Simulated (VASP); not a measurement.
Write the native input for VASP 6.6.1 that does the following.

| Item | Value |
| --- | --- |
| Task | single point |
| Functional | PBEsol |
| Potentials or basis | VASP PAW PBE potentials, release 64 (Sc_sv, Cu) |
| Cutoff | 520 eV |
| k mesh | 12 × 12 × 12 |
| Occupations | methfessel-paxton, width 0.1 eV |
| Spin | no spin polarisation |
| Dipole correction | no |
| Further INCAR settings | ALGO = Normal; EDIFF = 1e-06; NBANDS = 24 |

The structure of ScCu2 lies in POSCAR:

```
ScCu2
1.0
   -1.5930324161      1.5930324161      4.0487997506
    1.5930324161     -1.5930324161      4.0487997506
    1.5930324161      1.5930324161     -4.0487997506
Sc Cu
1 2
Direct
    0.0000000000      0.0000000000      0.0000000000
    0.6738400000      0.6738400000      0.0000000000
    0.3261600000      0.3261600000      0.0000000000
```

One way to write it, as run:

INCAR

```
SYSTEM = ScCu2
  ALGO = Normal
  EDIFF = 1E-6
  ENCUT = 520
  GGA = PS
  ISIF = 2
  ISMEAR = 1
  LASPH = .TRUE.
  LCHARG = .FALSE.
  LREAL = .FALSE.
  LWAVE = .FALSE.
  NBANDS = 24
  NELM = 80
  PREC = Accurate
  SIGMA = 0.1
```

KPOINTS

```
k-points
0
G
  12 12 12
  0 0 0
```

Potentials or basis: VASP PAW PBE potentials, release 64 (Sc_sv, Cu).

Launch:

```console
$ cat potpaw_PBE.64/Sc_sv/POTCAR potpaw_PBE.64/Cu/POTCAR > POTCAR
$ mpirun -np 1 vasp_std > vasp.out
```

It gave:

```
Pressure               : 8.1 GPa
Largest force          : 0.037 eV/Å
Band gap on the k mesh : zero (an odd number of electrons rules out a gap without spin polarisation)
```

Caveat: the cell stands under pressure; the PAW data sets were made with another functional, which shifts forces and pressure a little.

It took 7.5 min on 1 thread of AMD EPYC (Zen 3) (shared host), peak memory 0.28 GiB.
